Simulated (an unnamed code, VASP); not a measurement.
**Mg3Fe: VASP beside the unnamed code**

```
Fe Mg
1.0
     2.93339    0.00000    0.00000
     0.00000    4.66957    0.00000
     0.00000    0.00000    5.14882
Fe Mg
1 3
Direct
  0.00000 0.00000 0.15881
  0.00000 0.50000 0.85784
  0.50000 0.50000 0.32017
  0.50000 0.00000 0.66317
```

The cell comes from a database or a generator and needn't be the stable form of this composition.

Alike in both runs: task relaxation of cell and atoms; functional PBE; k mesh 7 × 5 × 4; occupations fermi-dirac, width 0.05 eV; collinear spin, ferromagnetic start.

|  | VASP | unnamed code |
| --- | --- | --- |
| version | VASP 6.6.1 | unnamed code |
| potentials or method | VASP PAW PBE potentials, release 64 (Fe, Mg) | unnamed-code PAW |
| plane-wave cutoff (eV) | 600 | 420 |
| valence electrons in the cell | 14 | 46 |

The unnamed code gave:

| Item | Value |
| --- | --- |
| gap on the k mesh at the Fermi level, each at its own relaxed structure (eV) | none |
| net moment per atom (μB) | 0.61 |
| size of the moment on the site where the two differ most (μB) | 2.63 |
| relaxed volume (Å³/atom) | 18.65 |
| relaxed cell length with the largest relative difference (Å) | 5.237 |
| energy change over the relaxation (meV/atom) | -11 |

Problem. Which values does VASP return?

Solution. gap on the k mesh at the Fermi level, each at its own relaxed structure (eV): none; net moment per atom (μB): 0.61; size of the moment on the site where the two differ most (μB): 2.58; relaxed volume (Å³/atom): 18.63; relaxed cell length with the largest relative difference (Å): 5.230; energy change over the relaxation (meV/atom): -11.

Site moments also hang on the region over which each program counts them. A gap of «none» marks a metal or a gap that the smearing closes. The two sets of potentials don't hold the same shells in valence.

Caveats: the plane-wave basis is chosen anew once the cell has moved, so the energies of steps on either side of that aren't comparable (unnamed code).

How long it took:

|  | VASP | unnamed code |
| --- | --- | --- |
| wall time | not given | 56 s |
| run on | 1 core | 2 threads |
| processor | Intel Xeon Platinum 8375C (Ice Lake) | Arm Neoverse V1 |
| launch command | `mpirun -np 1 vasp_std > vasp.out` | `dft run input.yaml --threads 2 --pin off --max-ram 5632MiB --backend cpu --events-out ev --progress --plain --runs-dir out` |

Each run was timed once on a shared host, so it is rough. The unnamed code's time covers its whole relaxation, of 5 steps. The unnamed code was a development build. These times show the scale of the cost.
